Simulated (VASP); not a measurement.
# LiVCuO4 (Imma) in VASP: single point with PBEsol+U

Aim: the single point of LiVCuO4 with PBEsol+U.

Everything below comes from runs of VASP 6.6.1. Logs are shortened: lines on timing, memory, paths and dates and some standing lists are left out, and cuts for length are marked.

## (1) The cell of the first run

It takes space group Imma (No. 74, orthorhombic). The conventional cell has a = 5.641 Å, b = 5.750 Å, c = 8.752 Å, α = 90.00°, β = 90.00°, γ = 90.00°. Within 2.8 Å of Li (site symmetry 2/m) lie 6 O at 2.08 to 2.19 Å. Within 2.2 Å of V (site symmetry mm2) lie 4 O at 1.67 to 1.80 Å. Within 2.6 Å of Cu (site symmetry 2/m) lie 6 O at 1.96 to 2.40 Å. Within 2.2 Å of O (site symmetry m) lie 1 V at 1.67 Å and 2 Li at 2.08 Å. O (site symmetry m) has 1 V at 1.80 Å and 2 Cu at 1.96 Å and 1 Li at 2.19 Å within 2.4 Å.

## (2) Single point, PBEsol+U, collinear spin, ferromagnetic start

INCAR reads:

```
  PREC = Accurate
  ENCUT = 520
  EDIFF = 1E-7
  ISMEAR = -1
  SIGMA = 0.05
  LREAL = False
  LASPH = True
  NELM = 150
  ALGO = Normal
  ISIF = 2
  LWAVE = False
  LCHARG = False
  ISPIN = 2
  MAGMOM = 0 0 2 2 0.6 0.6 0 0 0 0 0 0 0 0
  LORBIT = 11
  LMAXMIX = 4
  LDAU = True
  LDAUTYPE = 2
  LDAUL = -1 2 2 -1
  LDAUU = 0 3.1 4 0
  LDAUJ = 0 0 0 0
  LDAUPRINT = 1
  GGA = PS
  NBANDS = 68
  KPAR = 4
```

KPOINTS reads:

```
Automatic mesh
0
Gamma
  7 7 7
```

POSCAR reads:

```
LiVCuO4
1.0
   -2.8206287683      2.8748049063      4.3757571139
    2.8206287683     -2.8748049063      4.3757571139
    2.8206287683      2.8748049063     -4.3757571139
Li V Cu O
2 2 2 8
Direct
    0.0000000000      0.0000000000      0.5000000000
    0.0000000000      0.5000000000      0.0000000000
    0.6342231405      0.3842231405      0.2500000000
    0.3657768595      0.6157768595      0.7500000000
    0.0000000000      0.0000000000      0.0000000000
    0.5000000000      0.0000000000      0.5000000000
    0.2872392825      0.2737726060      0.0134666765
    0.7603059294      0.2737726060      0.4865333235
    0.7127607175      0.7262273940      0.9865333235
    0.2396940706      0.7262273940      0.5134666765
    0.2496846557      0.2367965842      0.4871119285
    0.2496846557      0.7625727272      0.0128880715
    0.7503153443      0.2374272728      0.9871119285
    0.7503153443      0.7632034158      0.5128880715
```

Potentials or basis: VASP PAW PBE potentials, release 64 (Li_sv, V_sv, Cu, O).

Command:

```
$ cat potpaw_PBE.64/Li_sv/POTCAR potpaw_PBE.64/V_sv/POTCAR potpaw_PBE.64/Cu/POTCAR potpaw_PBE.64/O/POTCAR > POTCAR
$ mpirun -np 4 vasp_std > vasp.out
```

OUTCAR:

```text
PREC = Accurate
   ENCUT = 520
   EDIFF = 1E-7
   ISMEAR = -1
   LREAL = False
   LASPH = True
   NELM = 150
   ISIF = 2
   ISPIN = 2
   LORBIT = 11
   GGA = PS

 ion  position               nearest neighbor table
   1  0.000  0.000  0.500-   7 2.08   9 2.08  10 2.08   8 2.08  14 2.19  11 2.19
   2  0.000  0.500  0.000-  10 2.08   8 2.08   9 2.08   7 2.08  13 2.19  12 2.19
   3  0.634  0.384  0.250-   7 1.67   8 1.67  14 1.80  13 1.80
   4  0.366  0.616  0.750-   9 1.67  10 1.67  11 1.80  12 1.80
   5  0.000  0.000  0.000-  11 1.96  12 1.96  13 1.96  14 1.96
   6  0.500  0.000  0.500-  12 1.96  13 1.96  11 1.96  14 1.96
   7  0.287  0.274  0.013-   3 1.67   1 2.08   2 2.08
   8  0.760  0.274  0.487-   3 1.67   2 2.08   1 2.08
   9  0.713  0.726  0.987-   4 1.67   1 2.08   2 2.08
  10  0.240  0.726  0.513-   4 1.67   2 2.08   1 2.08
  11  0.250  0.237  0.487-   4 1.80   5 1.96   6 1.96   1 2.19
  12  0.250  0.763  0.013-   4 1.80   6 1.96   5 1.96   2 2.19
  13  0.750  0.237  0.987-   3 1.80   6 1.96   5 1.96   2 2.19
  14  0.750  0.763  0.513-   3 1.80   5 1.96   6 1.96   1 2.19

  LATTYP: Found a body centered orthorhombic cell.
 ALAT       =     5.6412575366
 B/A-ratio  =     1.0192071139
 C/A-ratio  =     1.5513410212

  Lattice vectors:

 A1 = (  -2.8206287683,   2.8748049063,   4.3757571139)
 A2 = (   2.8206287683,  -2.8748049063,   4.3757571139)
 A3 = (   2.8206287683,   2.8748049063,  -4.3757571139)

Analysis of symmetry for initial positions (statically):
=====================================================================
 Subroutine PRICEL returns:
 Original cell was already a primitive cell.

 Routine SETGRP: Setting up the symmetry group for a
 body centered orthorhombic supercell.

 Subroutine GETGRP returns: Found  8 space group operations
 (whereof  4 operations were pure point group operations)
 out of a pool of  8 trial point group operations.

The static configuration has the point symmetry C_2h.
 The point group associated with its full space group is D_2h.

Analysis of symmetry for dynamics (positions and initial velocities):
=====================================================================
 Subroutine PRICEL returns:
 Original cell was already a primitive cell.

 Routine SETGRP: Setting up the symmetry group for a
 body centered orthorhombic supercell.

 Subroutine GETGRP returns: Found  8 space group operations
 (whereof  4 operations were pure point group operations)
 out of a pool of  8 trial point group operations.

The dynamic configuration has the point symmetry C_2h.
[... 331 lines left out ...]

 k-point     1 :       0.0000    0.0000    0.0000
  band No.  band energies     occupation
      1     -61.2571      1.00000
      2     -61.2548      1.00000
      3     -39.2323      1.00000
      4     -39.2132      1.00000
      5     -35.3638      1.00000
      6     -35.3512      1.00000
[... 3161 lines left out ...]
     62       8.2057      0.00000
     63      10.5031      0.00000

 [... further k-points ...]

 [bands above 63 left out]

------------------------ aborting loop because EDIFF is reached ----------------------------------------

  FORCE on cell =-STRESS in cart. coord.  units (eV):
  Direction    XX          YY          ZZ          XY          YZ          ZX
  --------------------------------------------------------------------------------------
  -------------------------------------------------------------------------------------
  Total        0.3866808      1.1244319      1.0887853      0.0000000      0.0000000      0.0000000
  in kB        4.3651153     12.6933493     12.2909459      0.0000000      0.0000000      0.0000000
  external PRESSURE =       9.7831369 kB  Pullay stress =       0.0000000 kB

 VOLUME and BASIS-vectors are now :
 -----------------------------------------------------------------------------
  energy-cutoff  :      520.00
  volume of cell :      141.93
      direct lattice vectors                 reciprocal lattice vectors
    -2.820628768  2.874804906  4.375757114     0.000000000  0.173924846  0.114265940
     2.820628768 -2.874804906  4.375757114     0.177265440  0.000000000  0.114265940
     2.820628768  2.874804906 -4.375757114     0.177265440  0.173924846  0.000000000

 POSITION                                       TOTAL-FORCE (eV/Angst)
 -----------------------------------------------------------------------------------
      1.41031      1.43740     -2.18788         0.000000      0.000000     -0.000000
      1.41031     -1.43740      2.18788         0.000000      0.000000     -0.000000
      0.00000      1.43740      3.36253         0.000000      0.000000      0.349151
      2.82063      1.43740      1.01322         0.000000      0.000000     -0.349151
      0.00000      0.00000      0.00000         0.000000      0.000000     -0.000000
      0.00000      2.87480      0.00000         0.000000      0.000000     -0.000000
     -0.00000      0.07743      2.39592         0.000000     -0.450612     -0.412038
      0.00000      2.79738      2.39592         0.000000      0.450612     -0.412038
      2.82063      2.79738      1.97983         0.000000      0.450612      0.412038
      2.82063      0.07743      1.97983         0.000000     -0.450612      0.412038
      1.33761      1.43740     -0.00276        -0.459791      0.000000     -0.150458
      1.48302     -1.43740      4.37300         0.459791      0.000000     -0.150458
      1.33761      4.31221      0.00276        -0.459791      0.000000      0.150458
      1.48302      1.43740      4.37852         0.459791      0.000000      0.150458
 -----------------------------------------------------------------------------------
    total drift:                                0.000000      0.000000     -0.000000

  FREE ENERGIE OF THE ION-ELECTRON SYSTEM (eV)
  ---------------------------------------------------
  free  energy   TOTEN  =       -90.5622001381 eV

  energy  without entropy=      -90.5621998060  energy(sigma->0) =      -90.56219997

 total charge

# of ion       s       p       d       tot
------------------------------------------
    1        2.014   0.050   0.000   2.064
    2        2.014   0.050   0.000   2.064
    3        2.411   6.443   3.200  12.055
    4        2.411   6.443   3.200  12.055
    5        0.348   0.389   9.133   9.870
    6        0.348   0.389   9.133   9.870
    7        1.580   3.428   0.000   5.008
    8        1.580   3.428   0.000   5.008
    9        1.580   3.428   0.000   5.008
   10        1.580   3.428   0.000   5.008
   11        1.559   3.457   0.000   5.016
   12        1.559   3.457   0.000   5.016
   13        1.559   3.457   0.000   5.016
   14        1.559   3.457   0.000   5.016
--------------------------------------------------
tot         22.106  41.303  24.665  88.074

 magnetization (x)

# of ion       s       p       d       tot
------------------------------------------
    1        0.000   0.000   0.000   0.000
    2        0.000   0.000   0.000   0.000
    3        0.002   0.005   0.025   0.031
    4        0.002   0.005   0.025   0.031
    5       -0.003  -0.002   0.668   0.663
    6       -0.003  -0.002   0.668   0.663
    7        0.000   0.016   0.000   0.016
    8        0.000   0.016   0.000   0.016
    9        0.000   0.016   0.000   0.016
   10        0.000   0.016   0.000   0.016
   11        0.008   0.108   0.000   0.116
   12        0.008   0.108   0.000   0.116
   13        0.008   0.108   0.000   0.116
   14        0.008   0.108   0.000   0.116
--------------------------------------------------
tot          0.029   0.501   1.384   1.915
```

stdout:

```text
POSCAR found type information on POSCAR LiV CuO
 POSCAR found :  4 types and      14 ions
 scaLAPACK will be used
 -----------------------------------------------------------------------------
|                                                                             |
|                                                                             |
|     You enforced a specific xc type in the INCAR file but a different       |
|     I HOPE YOU KNOW WHAT YOU ARE DOING!                                     |
|                                                                             |
 -----------------------------------------------------------------------------

 LDA part: xc-table for (Slater+PW92), standard interpolation
 POSCAR, INCAR and KPOINTS ok, starting setup
 FFT: planning ... GRIDC
 FFT: planning ... GRID_SOFT
 FFT: planning ... GRID
 WAVECAR not read
 entering main loop
```

Run time: 8.2 min. Hardware: 4 MPI ranks of Intel Xeon Platinum 8375C at 2.90GHz (Ice Lake), shared host; peak memory 1 GiB.

Results:

```yaml
Free_energy: -90.5622 eV
Largest_force: 0.611 eV/Å
Band_gap_on_the_k_mesh: 1.30 eV, indirect (least direct gap 1.48 eV)
Net_moment: 2.00 μB per cell
Site_moments: Li +0.00; V +0.03; Cu +0.66; O +0.02, +0.12 μB
Valence_electrons_inside_the_program's_atomic_spheres: Li 2.06; V 12.05; Cu 9.87; O 5.01, 5.02
```

Forces on the atoms (eV/Å):
```
Li   0.000  0.000  0.000
Li   0.000  0.000  0.000
V    0.000  0.000  0.349
V    0.000  0.000 -0.349
Cu   0.000  0.000  0.000
Cu   0.000  0.000  0.000
O    0.000 -0.451 -0.412
O    0.000  0.451 -0.412
O    0.000  0.451  0.412
O    0.000 -0.451  0.412
O   -0.460  0.000 -0.150
O    0.460  0.000 -0.150
O   -0.460  0.000  0.150
O    0.460  0.000  0.150
```

Levels at points of the mesh, in eV from the valence-band top:
Spin up:
```csv
k point,band 49,band 50,band 51,band 52,band 53,band 54,band 55,band 56
"(0.00, 0.00, 0.00)",-1.18,-0.44,-0.22,-0.03,2.78,2.85,3.18,3.53
```
Spin down:
```tsv
k point	band 47	band 48	band 49	band 50	band 51	band 52	band 53	band 54
(0.00, 0.00, 0.00)	-1.23	-1.13	-0.93	0.00	1.48	1.70	2.80	2.92
```

Eigenvalues of the final occupation matrices:
| site | spin | trace | eigenvalues |
| --- | --- | --- | --- |
| site 3 d | 1 | 1.64 | 0.24 0.24 0.33 0.39 0.43 |
| site 3 d | 2 | 1.61 | 0.24 0.24 0.32 0.39 0.43 |
| site 4 d | 1 | 1.64 | 0.24 0.24 0.33 0.39 0.43 |
| site 4 d | 2 | 1.61 | 0.24 0.24 0.32 0.39 0.43 |
| site 5 d | 1 | 4.91 | 0.97 0.97 0.98 0.98 1.02 |
| site 5 d | 2 | 4.24 | 0.36 0.97 0.97 0.97 0.98 |
| site 6 d | 1 | 4.91 | 0.97 0.97 0.98 0.98 1.02 |
| site 6 d | 2 | 4.24 | 0.36 0.97 0.97 0.97 0.98 |

Caveat: the cutoff is under 1.25 times the usual one of these potentials, so pressure, stress and relaxed cells hold a basis-set (Pulay) error; the PAW data sets were made with another functional, which shifts forces and pressure a little. A k mesh can miss the band edges.
